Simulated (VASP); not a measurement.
# YS (R-3m) in VASP: a series of runs

The runs below take YS through single point, with PBEsol.

Everything below comes from runs of VASP 6.6.1. Logs are shortened: lines on timing, memory, paths and dates and some standing lists are left out, and cuts for length are marked.

## Step 1: The cell of the first run

Symmetry: R-3m, No. 166, trigonal system. The conventional cell has a = 4.600 Å, b = 4.600 Å, c = 6.761 Å, α = 90.00°, β = 90.00°, γ = 120.00°. Y (site symmetry -3m) has 8 S at 2.89 to 3.38 Å and 6 Y at 3.48 Å within 3.8 Å. Within 3.8 Å of S (site symmetry -3m) lie 8 Y at 2.89 to 3.38 Å and 6 S at 3.48 Å.

## Step 2: Single point, PBEsol

The input, INCAR:

```
PREC     = Accurate       # precision mode
ENCUT    = 520            # plane-wave cutoff, eV
EDIFF    = 1E-6           # SCF threshold, eV
ISMEAR   = 0              # smearing method
SIGMA    = 0.15           # smearing width, eV
LREAL    = F              # projectors in reciprocal space
LASPH    = T              # aspherical terms in the spheres
NELM     = 60             # most SCF steps
ALGO     = Normal         # electronic algorithm
ISIF     = 2              # what is computed and relaxed
LWAVE    = F              # write WAVECAR
LCHARG   = F              # write CHGCAR
GGA      = PS             # functional
NBANDS   = 16             # bands
```

The input, KPOINTS:

```
regular mesh
0
Gamma
  16 16 16
```

The input, POSCAR:

```
YS
1.0
   -0.8674551391      2.3855016325      2.3855016325
    2.3855016325     -0.8674551391      2.3855016325
    2.3855016325      2.3855016325     -0.8674551391
Y S
1 1
Direct
    0.5000000000      0.5000000000      0.5000000000
    0.0000000000      0.0000000000      0.0000000000
```

Potentials or basis: VASP PAW PBE potentials, release 64 (Y_sv, S).

Started as:

```
> cat potpaw_PBE.64/Y_sv/POTCAR potpaw_PBE.64/S/POTCAR > POTCAR
> mpirun -np 1 vasp_std > vasp.out
```

OUTCAR:

```text
PREC = Accurate
   ENCUT = 520
   EDIFF = 1E-6
   ISMEAR = 0
   LREAL = F
   LASPH = T
   NELM = 60
   ISIF = 2
   GGA = PS

 ion  position               nearest neighbor table
   1  0.500  0.500  0.500-   2 2.89   2 2.89   2 2.89   2 2.89   2 2.89   2 2.89   2 3.38   2 3.38

   2  0.000  0.000  0.000-   1 2.89   1 2.89   1 2.89   1 2.89   1 2.89   1 2.89   1 3.38   1 3.38

  LATTYP: Found a trigonal (rhomboedric) cell.
 ALAT       =     3.4833481732
 COS(alpha) =     0.1279069767

  Lattice vectors:

 A1 = (  -0.8674551391,   2.3855016325,   2.3855016325)
 A2 = (   2.3855016325,  -0.8674551391,   2.3855016325)
 A3 = (   2.3855016325,   2.3855016325,  -0.8674551391)

Analysis of symmetry for initial positions (statically):
=====================================================================
 Subroutine PRICEL returns:
 Original cell was already a primitive cell.

 Routine SETGRP: Setting up the symmetry group for a
 trigonal (rhombohedral) supercell.

 Subroutine GETGRP returns: Found 12 space group operations
 (whereof 12 operations were pure point group operations)
 out of a pool of 12 trial point group operations.

The static configuration has the point symmetry D_3d.

Analysis of symmetry for dynamics (positions and initial velocities):
=====================================================================
 Subroutine PRICEL returns:
 Original cell was already a primitive cell.

 Routine SETGRP: Setting up the symmetry group for a
 trigonal (rhombohedral) supercell.

 Subroutine GETGRP returns: Found 12 space group operations
 (whereof 12 operations were pure point group operations)
 out of a pool of 12 trial point group operations.

The dynamic configuration has the point symmetry D_3d.

 Subroutine INISYM returns: Found 12 space group operations
 (whereof 12 operations are pure point group operations),
 and found     1 'primitive' translations

----------------------------------------------------------------------------------------

                                     Primitive cell

  volume of cell :      41.3063

  direct lattice vectors                    reciprocal lattice vectors
    -0.867455139  2.385501633  2.385501633    -0.119549357  0.187863275  0.187863275
     2.385501633 -0.867455139  2.385501633     0.187863275 -0.119549357  0.187863275
     2.385501633  2.385501633 -0.867455139     0.187863275  0.187863275 -0.119549357

  length of vectors
     3.483348173  3.483348173  3.483348173     0.291337036  0.291337036  0.291337036

  position of ions in fractional coordinates (direct lattice)
[... 8 lines left out ...]
----------------------------------------------------------------------------------------

 KPOINTS: regular mesh

Automatic generation of k-mesh.
 Grid dimensions read from file:
 generate k-points for:   16   16   16

 Generating k-lattice:

  Cartesian coordinates                     Fractional coordinates (reciprocal lattice)
    -0.007471835  0.011741455  0.011741455     0.062500000 -0.000000000 -0.000000000
     0.011741455 -0.007471835  0.011741455    -0.000000000  0.062500000 -0.000000000
     0.011741455  0.011741455 -0.007471835    -0.000000000 -0.000000000  0.062500000

  Length of vectors
     0.018208565  0.018208565  0.018208565

  Shift w.r.t. Gamma in fractional coordinates (k-lattice)
     0.000000000  0.000000000  0.000000000

 Subroutine IBZKPT returns following result:
 ===========================================

 Found    417 irreducible k-points:

 Following reciprocal coordinates:
            Coordinates               Weight
  0.000000  0.000000  0.000000      1.000000
  0.062500 -0.000000 -0.000000      6.000000
  0.125000 -0.000000 -0.000000      6.000000
  0.187500  0.000000 -0.000000      6.000000
  0.250000 -0.000000 -0.000000      6.000000
  0.312500  0.000000  0.000000      6.000000
[... 16 lines left out ...]
 -0.125000  0.062500 -0.000000     12.000000
 -0.062500  0.062500  0.000000      6.000000
 [... further k-points ...]
   k-points           NKPTS =    417   k-points in BZ     NKDIM =    417   number of bands    NBANDS=     16
   number of dos      NEDOS =    301   number of ions     NIONS =      2
   total plane-waves  NPLWV =  21952
   dimension x,y,z NGX =    28 NGY =   28 NGZ =   28
   dimension x,y,z NGXF=    56 NGYF=   56 NGZF=   56
   ions per type =               1   1
   NGX,Y,Z   is equivalent  to a cutoff of  13.36, 13.36, 13.36 a.u.
   NGXF,Y,Z  is equivalent  to a cutoff of  26.73, 26.73, 26.73 a.u.
 SYSTEM =  unknown system
   PREC   = accura    normal or accurate (medium, high low for compatibility)
   ISTART =      0    job   : 0-new  1-cont  2-samecut
   ICHARG =      2    charge: 1-file 2-atom 10-const
   ISPIN  =      1    spin polarized calculation?
   LNONCOLLINEAR =      F non collinear calculations
   LSORBIT =      F    spin-orbit coupling
   LASPH  =      T    aspherical Exc in radial PAW
   ENCUT  =  520.0 eV  38.22 Ry    6.18 a.u.   6.48  6.48  6.48*2*pi/ulx,y,z
   NELM   =     60;   NELMIN=  2; NELMDL= -5     # of ELM steps
   EDIFF  = 0.1E-05   stopping-criterion for ELM
   LREAL  =      F    real-space projection
[... 7 lines left out ...]
   TEBEG  =    0.0;   TEEND  =   0.0 temperature during run
   PSTRESS=    0.0 pullay stress
   NELECT =      17.0000    total number of electrons
   NUPDOWN=      -1.0000    fix difference up-down
   EMIN   =  10.00;   EMAX   =-10.00  energy-range for DOS
   EFERMI =   0.00;   METHOD = LEGACY
   ISMEAR =     0;   SIGMA  =   0.15  broadening in eV -4-tet -1-fermi 0-gaus
   EFERMI_NEDOS =   21; number of points for ismear=-14 and -15
   IALGO  =     38    algorithm
   IMIX   =      4    mixing-type and parameters
     AMIX     =   0.40;   BMIX     =  1.00
     AMIX_MAG =   1.60;   BMIX_MAG =  1.00
  volume/ion in A,a.u.               =      20.65       139.37
  Fermi-wavevector in a.u.,A,eV,Ry     =   1.217734  2.301184 20.175754  1.482876
  Thomas-Fermi vector in A             =   2.353044
   LORBIT       =      0    0 simple, 1 ext, 2 COOP (PROOUT), +10 PAW based schemes
   GGA     = PS    functional components
   LHFCALC =     F    Hartree Fock is set to
   AEXX    =    0.0000 exact exchange contribution
   IVDW    =     0    specifies the selected vdW correction
   LEPSILON=     F    determine dielectric tensor
   LRPA    =     F    only Hartree local field effects (RPA)
 non-spin polarized calculation
 Gauss-broadening in eV      SIGMA  =   0.15
  energy-cutoff  :      520.00
  volume of cell :       41.31
 maximum number of plane-waves:      1140
 NGX is ok and might be reduce to    28
   NGX = 13   NGY = 13   NGZ = 13

 number of electron      17.0000001 magnetization

 Free energy of the ion-electron system (eV)
  ---------------------------------------------------
  ext. energy  EPLUGINS =         0.00000000
  ---------------------------------------------------
  free energy    TOTEN  =       -14.71107691 eV

  energy without entropy =      -14.69510536  energy(sigma->0) =      -14.70309114

 E-fermi :   6.4808     XC(G=0): -10.7517

 val. band max:        6.4748682602   @ k =   0.1875   0.0000  -0.0000
 cond. band min:       6.4815118172   @ k =  -0.1875  -0.4375   0.0625
 fundamental gap:      0.0066435571
 Fermi energy:         6.4807839023

 k-point     1 :       0.0000    0.0000    0.0000
  band No.  band energies     occupation
      1     -36.7037      2.00000
      2     -16.5831      2.00000
      3     -16.5831      2.00000
      4     -16.5320      2.00000
      5      -8.1514      2.00000
      6       3.6661      2.00000
[... 8 lines left out ...]
     15      16.1249      0.00000
     16      16.1249      0.00000

 k-point     2 :       0.0625   -0.0000   -0.0000
  band No.  band energies     occupation
      1     -36.7024      2.00000
      2     -16.5982      2.00000
      3     -16.5812      2.00000
      4     -16.5366      2.00000
      5      -8.1132      2.00000
      6       3.3778      2.00000
[... 8 lines left out ...]
     15      15.8100      0.00000
     16      16.1307      0.00000

 k-point     3 :       0.1250   -0.0000   -0.0000
  band No.  band energies     occupation
      1     -36.6985      2.00000
      2     -16.6505      2.00000
      3     -16.5759      2.00000
      4     -16.5396      2.00000
      5      -8.0027      2.00000
      6       2.6938      2.00000
[... 8 lines left out ...]
     15      15.0753      0.00000
     16      15.9793      0.00000

 k-point     4 :       0.1875    0.0000   -0.0000
  band No.  band energies     occupation
      1     -36.6928      2.00000
      2     -16.7338      2.00000
      3     -16.5680      2.00000
      4     -16.5373      2.00000
      5      -7.8323      2.00000
      6       1.9234      2.00000
[... 8 lines left out ...]
     15      14.1998      0.00000
     16      15.3942      0.00000

 k-point     5 :       0.2500   -0.0000   -0.0000
  band No.  band energies     occupation
      1     -36.6860      2.00000
      2     -16.8315      2.00000
      3     -16.5586      2.00000
      4     -16.5328      2.00000
      5      -7.6219      2.00000
      6       1.1853      2.00000
[... 8 lines left out ...]
     15      13.3310      0.00000
     16      14.7829      0.00000

 k-point     6 :       0.3125    0.0000    0.0000
  band No.  band energies     occupation
      1     -36.6792      2.00000
      2     -16.9273      2.00000
      3     -16.5492      2.00000
      4     -16.5276      2.00000
      5      -7.3986      2.00000
      6       0.5377      2.00000
[... 8 lines left out ...]
     15      12.5574      0.00000
     16      14.3105      0.00000
[... 267 lines left out ...]
 k-point    21 :      -0.2500    0.0625    0.0000
  band No.  band energies     occupation
      1     -36.6846      2.00000
      2     -16.8340      2.00000
      3     -16.5731      2.00000
      4     -16.5383      2.00000
      5      -7.5657      2.00000
      6       1.1318      2.00000
[... 8 lines left out ...]
     15      13.1643      0.00000
     16      15.0530      0.00000

 k-point    22 :      -0.1875    0.0625    0.0000
  band No.  band energies     occupation
      1     -36.6913      2.00000
      2     -16.7375      2.00000
      3     -16.5817      2.00000
      4     -16.5433      2.00000
      5      -7.7733      2.00000
      6       1.8409      2.00000
[... 8 lines left out ...]
     15      13.9888      0.00000
     16      15.5428      0.00000

 k-point    23 :      -0.1250    0.0625   -0.0000
  band No.  band energies     occupation
      1     -36.6971      2.00000
      2     -16.6556      2.00000
      3     -16.5878      2.00000
      4     -16.5454      2.00000
      5      -7.9463      2.00000
      6       2.5753      2.00000
[... 8 lines left out ...]
     15      14.8288      0.00000
     16      15.7823      0.00000

 k-point    24 :      -0.0625    0.0625    0.0000
  band No.  band energies     occupation
      1     -36.7010      2.00000
      2     -16.6079      2.00000
      3     -16.5875      2.00000
      4     -16.5415      2.00000
      5      -8.0641      2.00000
      6       3.1781      2.00000
[... 8 lines left out ...]
     15      15.5200      0.00000
     16      15.9017      0.00000

 [... further k-points ...]

------------------------ aborting loop because EDIFF is reached ----------------------------------------

  FORCE on cell =-STRESS in cart. coord.  units (eV):
  Direction    XX          YY          ZZ          XY          YZ          ZX
  --------------------------------------------------------------------------------------
  -------------------------------------------------------------------------------------
  Total       -1.3928891     -1.3928891     -1.3928891      0.3534175      0.3534175      0.3534175
  in kB      -54.0270177    -54.0270177    -54.0270177     13.7082661     13.7082661     13.7082661
  external PRESSURE =     -54.0270177 kB  Pullay stress =       0.0000000 kB

 VOLUME and BASIS-vectors are now :
 -----------------------------------------------------------------------------
  energy-cutoff  :      520.00
  volume of cell :       41.31
      direct lattice vectors                 reciprocal lattice vectors
    -0.867455139  2.385501633  2.385501633    -0.119549357  0.187863275  0.187863275
     2.385501633 -0.867455139  2.385501633     0.187863275 -0.119549357  0.187863275
     2.385501633  2.385501633 -0.867455139     0.187863275  0.187863275 -0.119549357

 POSITION                                       TOTAL-FORCE (eV/Angst)
 -----------------------------------------------------------------------------------
      1.95177      1.95177      1.95177         0.000000      0.000000     -0.000000
      0.00000      0.00000      0.00000        -0.000000     -0.000000      0.000000
 -----------------------------------------------------------------------------------
    total drift:                                0.000000      0.000000      0.000000

  FREE ENERGIE OF THE ION-ELECTRON SYSTEM (eV)
  ---------------------------------------------------
  free  energy   TOTEN  =       -14.7110769123 eV

  energy  without entropy=      -14.6951053602  energy(sigma->0) =      -14.70309114
```

Wall time 7.9 min (1 thread of Oxide Virtual Turin-like, shared host); peak memory 0.38 GiB.

Results:

| Property | Result |
| --- | --- |
| Free energy | -14.7111 eV |
| Pressure | -5.4 GPa |

Stress tensor (GPa, compression positive):
```
-5.40  1.37  1.37
 1.37 -5.40  1.37
 1.37  1.37 -5.40
```

Caveat: the PAW data sets were made with another functional, which shifts forces and pressure a little.

(Part 1 of 2 ends here.)
